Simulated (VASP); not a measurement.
# TePt: the relaxed cell at several levels

Aim: relax TePt at several levels and hold each cell against experiment. The levels: PBEsol, LDA, PBE, r2SCAN and PBEsol + D3(BJ). LASPH is on for some levels and off for others; the table marks which. The start is a cell from a database of measured crystal structures.

Main program and level: VASP 6.6.1; PBEsol; plane waves and PAW (Pt, Te), in the first sound run; inputs show where later runs differ.

Most raw output is cut from this account.

## Step 1: The starting structure

Before any relaxation, the start is as follows. Symmetry: P6_3/mmc, No. 194, hexagonal system. The conventional cell has a = 4.111 Å, b = 4.111 Å, c = 5.446 Å, α = 90.00°, β = 90.00°, γ = 120.00°. Nearest to Pt lie 2 Pt at 2.72 Å and 6 Te at 2.74 Å. Te has 6 Pt at 2.74 Å nearest. Farther neighbours and most contacts between anions are not listed.

Coordinates:

```xyz
4
Lattice="4.1110 0.0000 0.0000 -2.0555 3.5602 0.0000 0.0000 0.0000 5.4460" Properties=species:S:1:pos:R:3 pbc="T T T"
Pt    0.0000    0.0000    2.7230
Pt    0.0000    0.0000    0.0000
Te    2.0555    1.1867    4.0845
Te    0.0000    2.3735    1.3615
```

## Step 2: Relaxation with PBEsol

Properties are meant for the cell that this level of theory prefers, so cell and atoms are relaxed first (ISIF = 3) until forces and stress are small; EDIFFG sets the threshold. PBEsol restores the gradient expansion of exchange and is tuned for the cells of solids.

INCAR reads:

```
SYSTEM = TePt
PREC = Accurate
ENCUT = 520
EDIFF = 1E-06
NELM = 100
ISMEAR = -1
SIGMA = 0.05
LREAL = .FALSE.
ALGO = Normal
GGA = PS
NBANDS = 22
LORBIT = 11
LWAVE = .FALSE.
LCHARG = .FALSE.
KPAR = 2
IBRION = 2
NSW = 60
ISIF = 3
EDIFFG = -0.01
```

POSCAR reads:

```
TePt
1.0
    4.1110000000      0.0000000000      0.0000000000
   -2.0555000000      3.5602304350      0.0000000000
    0.0000000000      0.0000000000      5.4460000000
Pt Te
2 2
Direct
    0.0000000000      0.0000000000      0.5000000000
    0.0000000000      0.0000000000      0.0000000000
    0.6666666667      0.3333333333      0.7500000000
    0.3333333333      0.6666666667      0.2500000000
```

KPOINTS reads:

```
Automatic mesh
0
Gamma
6 6 4
0 0 0
```

Potentials, in the order of the species: Pt and Te (PBE family, release 64).

On the command line:

```bash
$ mpirun -np 2 vasp_std
```

The job ended after 2.7 min (2 MPI ranks of AMD EPYC 7R43, shared host; peak memory 0.4 GiB).

The k-mesh is coarse for a metal. The PAW data sets were made with PBE, which is usual practice but a small mismatch for other functionals. The run keeps the 24 symmetry operations of its start, so it cannot find a distortion of lower symmetry.

The steps of the relaxation:

```
step  energy less that of the first step (eV)  largest force (eV/Å)  pressure (GPa)  volume (Å³)
   1                                   0.0000                0.0000           11.38        79.71
   2                                   0.3403                0.0000          -12.77        97.18
   3                                  -0.1905                0.0000           -0.41        85.70
   4                                  -0.1908                0.0000           -0.08        85.49
   5                                  -0.1908                0.0000            0.10        85.37
   6                                  -0.1931                0.0000            0.14        85.38
   7                                  -0.1933                0.0000            0.16        85.38
   8                                  -0.1932                0.0000           -0.21        85.62
   9                                  -0.1933                0.0000            0.00        85.47
```

```
conventional cell, symmetrised  before  after  change
                         a (Å)   4.111  4.226  +2.8 %
                         b (Å)   4.111  4.226  +2.8 %
                         c (Å)   5.446  5.526  +1.5 %
              volume (Å³/atom)   19.93  21.37  +7.2 %
```

Final coordinates:

```
Pt Te
1.0
     4.22597    0.00000    0.00000
    -2.11298    3.65979    0.00000
     0.00000    0.00000    5.52609
Pt Te
2 2
Cartesian
  0.0000 0.0000 2.7630
  0.0000 0.0000 0.0000
  2.1130 1.2199 4.1446
  0.0000 2.4399 1.3815
```

This step gave:

```yaml
electrons: 32
bands: 22
irreducible_k_points: 21
symmetry_operations: 24
free_energy_toten: -21.87 eV
energy_at_zero_smearing: -21.86 eV
fermi_energy: 9.414 eV
pressure: 0.001330 GPa
metallic: yes
scf_cycles_over_all_ionic_steps: 72
```

It ends with forces that vanish by symmetry and a pressure of 0.00 GPa. The volume lies +7.2 % from that of the database's start. The conventional cell has a = 4.226 and c = 5.526 Å.

## Step 3: Relaxation with LDA

This step: LDA; plane waves and PAW (Pt, Te) (VASP 6.6.1).

LDA, the lowest rung, knows the local density alone.

Changes to INCAR since step 2:

```diff
@@ -9,3 +9,3 @@
 ALGO = Normal
-GGA = PS
+GGA = CA
 NBANDS = 22
```

POSCAR is that of step 2.

KPOINTS is that of step 2.

On the command line:

```bash
$ mpirun -np 2 vasp_std
```

Run time: 2.7 min. Hardware: 2 MPI ranks; peak memory 0.33 GiB; 5.3 min of CPU time.

The PAW data sets were made with PBE, though LDA sets exist; this is a small mismatch.

The steps of the relaxation:

```
step  energy less that of the first step (eV)  largest force (eV/Å)  pressure (GPa)  volume (Å³)
   1                                   0.0000                0.0000            9.63        79.71
   2                                   0.2821                0.0000          -12.15        94.34
   3                                  -0.1353                0.0000           -0.35        84.64
   4                                  -0.1355                0.0000           -0.08        84.47
   5                                  -0.1354                0.0000            0.09        84.38
   6                                  -0.1379                0.0000            0.14        84.38
   7                                  -0.1380                0.0000            0.15        84.38
   8                                  -0.1380                0.0000           -0.22        84.61
   9                                  -0.1381                0.0000           -0.01        84.47
```

```
conventional cell, symmetrised  before  after  change
                         a (Å)   4.111  4.210  +2.4 %
                         b (Å)   4.111  4.210  +2.4 %
                         c (Å)   5.446  5.504  +1.1 %
              volume (Å³/atom)   19.93  21.12  +6.0 %
```

The relaxed structure:

```cif
data_structure
_symmetry_space_group_name_H-M 'P 1'
_symmetry_Int_Tables_number 1
_cell_length_a 4.2097
_cell_length_b 4.2097
_cell_length_c 5.5037
_cell_angle_alpha 90.000
_cell_angle_beta 90.000
_cell_angle_gamma 120.000
_cell_volume 84.47
loop_
_atom_site_label
_atom_site_type_symbol
_atom_site_fract_x
_atom_site_fract_y
_atom_site_fract_z
_atom_site_occupancy
Pt1 Pt 0.00000 0.00000 0.50000 1
Pt2 Pt 0.00000 0.00000 0.00000 1
Te3 Te 0.66667 0.33333 0.75000 1
Te4 Te 0.33333 0.66667 0.25000 1
```

This step gave:

* free energy (TOTEN): -23.57 eV
* energy at zero smearing: -23.56 eV
* Fermi energy: 9.485 eV
* pressure: -0.005323 GPa
* SCF cycles over all ionic steps: 71

It ends at 21.12 Å³/atom, +6.0 % from the start, with -0.01 GPa left. The conventional cell has a = 4.210 and c = 5.504 Å. Against its usual tendency, LDA gives a cell larger than the listed one.

## Step 4: Relaxation with PBE

This step: PBE; plane waves and PAW (Pt, Te) (VASP 6.6.1).

PBE, the usual starting point, adds the gradient of the density.

Changes to INCAR since step 3:

```diff
@@ -9,3 +9,3 @@
 ALGO = Normal
-GGA = CA
+GGA = PE
 NBANDS = 22
```

POSCAR is that of step 3.

KPOINTS is that of step 3.

On the command line:

```bash
$ mpirun -np 2 vasp_std
```

The job ended after 3 min (2 MPI ranks; peak memory 0.39 GiB; 5.9 min of CPU time).

After so large a change of volume the plane waves of the start cell no longer fit, so the final stress carries a basis-set error.

The steps of the relaxation:

```
step  energy less that of the first step (eV)  largest force (eV/Å)  pressure (GPa)  volume (Å³)
   1                                   0.0000                0.0000           17.46        79.71
   2                                   0.5108                0.0000          -13.76       107.48
   3                                  -0.4529                0.0000           -0.70        89.56
   4                                  -0.4541                0.0000           -0.13        89.12
   5                                  -0.4541                0.0000            0.13        88.93
   6                                  -0.4555                0.0000            0.14        88.94
   7                                  -0.4557                0.0000            0.14        88.95
   8                                  -0.4556                0.0000           -0.17        89.20
   9                                  -0.4557                0.0000            0.01        89.05
```

```
conventional cell, symmetrised  before  after   change
                         a (Å)   4.111  4.280   +4.1 %
                         b (Å)   4.111  4.280   +4.1 %
                         c (Å)   5.446  5.614   +3.1 %
              volume (Å³/atom)   19.93  22.26  +11.7 %
```

Final coordinates:

```xyz
4
Lattice="4.2796 0.0000 0.0000 -2.1398 3.7062 0.0000 0.0000 0.0000 5.6141" Properties=species:S:1:pos:R:3 pbc="T T T"
Pt    0.0000    0.0000    2.8071
Pt    0.0000    0.0000    0.0000
Te    2.1398    1.2354    4.2106
Te    0.0000    2.4708    1.4035
```

It ends at 22.26 Å³/atom, +11.7 % from the start, with 0.01 GPa left. The conventional cell has a = 4.280 and c = 5.614 Å.

## Step 5: Relaxation with r2SCAN

This step: r2SCAN; plane waves and PAW (Pt, Te) (VASP 6.6.1).

r2SCAN adds the kinetic-energy density, costs more than a GGA and is run with LASPH.

Changes to INCAR since step 4:

```diff
@@ -9,3 +9,4 @@
 ALGO = Normal
-GGA = PE
+METAGGA = R2SCAN
+LASPH = .TRUE.
 NBANDS = 22
```

POSCAR is that of step 4.

KPOINTS is that of step 4.

On the command line:

```bash
$ mpirun -np 2 vasp_std
```

Elapsed: 14 min, on 2 MPI ranks; peak memory 0.4 GiB.

The steps of the relaxation:

```
step  energy less that of the first step (eV)  largest force (eV/Å)  pressure (GPa)  volume (Å³)
   1                                   0.0000                0.0000           15.20        79.71
   2                                   0.5073                0.0000          -14.10       103.57
   3                                  -0.3351                0.0000           -0.60        87.91
   4                                  -0.3358                0.0000           -0.09        87.55
   5                                  -0.3358                0.0000            0.16        87.39
   6                                  -0.3363                0.0000            0.15        87.40
   7                                  -0.3364                0.0000            0.15        87.41
   8                                  -0.3363                0.0000           -0.21        87.65
   9                                  -0.3364                0.0000            0.02        87.49
```

```
conventional cell, symmetrised  before  after  change
                         a (Å)   4.111  4.248  +3.3 %
                         b (Å)   4.111  4.248  +3.3 %
                         c (Å)   5.446  5.600  +2.8 %
              volume (Å³/atom)   19.93  21.87  +9.8 %
```

Final coordinates:

```cif
data_structure
_symmetry_space_group_name_H-M 'P 1'
_symmetry_Int_Tables_number 1
_cell_length_a 4.2476
_cell_length_b 4.2476
_cell_length_c 5.5997
_cell_angle_alpha 90.000
_cell_angle_beta 90.000
_cell_angle_gamma 120.000
_cell_volume 87.49
loop_
_atom_site_label
_atom_site_type_symbol
_atom_site_fract_x
_atom_site_fract_y
_atom_site_fract_z
_atom_site_occupancy
Pt1 Pt 0.00000 0.00000 0.50000 1
Pt2 Pt 0.00000 0.00000 0.00000 1
Te3 Te 0.66667 0.33333 0.75000 1
Te4 Te 0.33333 0.66667 0.25000 1
```

It ends at 21.87 Å³/atom, +9.8 % from the start, with 0.02 GPa left. The conventional cell has a = 4.248 and c = 5.600 Å.

## Step 6: Relaxation with PBEsol + D3(BJ)

This step: PBEsol with D3(BJ); plane waves and PAW (Pt, Te) (VASP 6.6.1).

A dispersion term adds the long-range attraction that semilocal functionals lack. D3 with Becke-Johnson damping keeps a finite attraction at short range.

Changes to INCAR since step 5:

```diff
@@ -9,4 +9,4 @@
 ALGO = Normal
-METAGGA = R2SCAN
-LASPH = .TRUE.
+GGA = PS
+IVDW = 12
 NBANDS = 22
```

POSCAR is that of step 5.

KPOINTS is that of step 5.

On the command line:

```bash
$ mpirun -np 2 vasp_std
```

The job ended after 93 s (2 MPI ranks; peak memory 0.39 GiB).

It ends at 20.70 Å³/atom, +3.9 % from the start, with 0.00 GPa left. The conventional cell has a = 4.179 and c = 5.475 Å. Against plain PBEsol, the dispersion term moves a by -1.1 % and c by -0.9 %.

## Step 7: The cells as a table

This step: relaxed cells at several levels; plane waves and PAW (VASP 6.6.1).

This step runs nothing: it gathers the runs above.

Lengths are those of the conventional cell; cost is the wall time of each run, as given at its step, times its ranks, without the set-up around it; LASPH differs between rows, which moves results and costs too. Results by level, by row:

```
          level  volume (Å³/atom)  change from the start (%)  a (Å)  c (Å)  cost (core minutes)  LASPH
         PBEsol             21.37                        7.2  4.226  5.526                 5.47    off
            LDA             21.12                          6   4.21  5.504                  5.4    off
            PBE             22.26                       11.7   4.28  5.614                    6    off
         r2SCAN             21.87                        9.8  4.248    5.6                 28.5     on
PBEsol + D3(BJ)              20.7                        3.9  4.179  5.475                  3.1    off
```

## Step 8: What came out

| Item | Value |
| --- | --- |
| volume, PBEsol | 21.37 Å³/atom |
| volume, LDA | 21.12 Å³/atom |
| volume, PBE | 22.26 Å³/atom |
| volume, r2SCAN | 21.87 Å³/atom |
| volume, PBEsol + D3(BJ) | 20.70 Å³/atom |

**Reading.** For TePt the levels give volumes between 20.70 Å³/atom (PBEsol + D3(BJ)) and 22.26 Å³/atom (PBE), a spread of 7.5 %, while the cost of the finished runs spans a factor of 9.2. Against the volume of the start, a cell from experiment, PBEsol + D3(BJ) comes nearest (+3.9 %) and PBE lies farthest (+11.7 %); thermal expansion is in that cell alone. The costs hold the number of ionic steps as well as the price of the functional. Against the listed lengths the levels give a from +1.6 % to +4.1 % and c from +0.5 % to +3.1 %. Adding D3(BJ) to PBEsol changes the volume by -3.1 % (a by -1.1 % and c by -0.9 %). Within 0.02 Å all end in space group P6_3/mmc; the runs can't lower the symmetry of the start. The k-sampling is coarse for a metal, so the Fermi level, pressures and the shape of the cell carry errors. Spin-orbit coupling is left out. LASPH is on for some levels and off for others, so differences between them are not the functional's alone. Each is a single relaxation on the plane waves of the start cell, so larger changes of volume carry a basis-set error that was not tested here. Zero-point and thermal expansion are not included.

[Lines on the potential files, build, host, timing and source positions are cut from VASP's logs without a mark.]

[Logs are printed without paths, hosts, clocks, repeated set-up lines and the standing remarks that a program may print on its own settings, such as how far it seeks lower states.]

[Hosts, paths, dates, database ids (printed as entryN), source tags and the programs' standing remarks are cut or masked in the printed files.]

[A measured line is paired with the nearest computed mode of its activity, which favours agreement.]

[In band tables of VASP the shares of atoms and orbitals are scaled to a sum of 1 inside the atoms' spheres.]
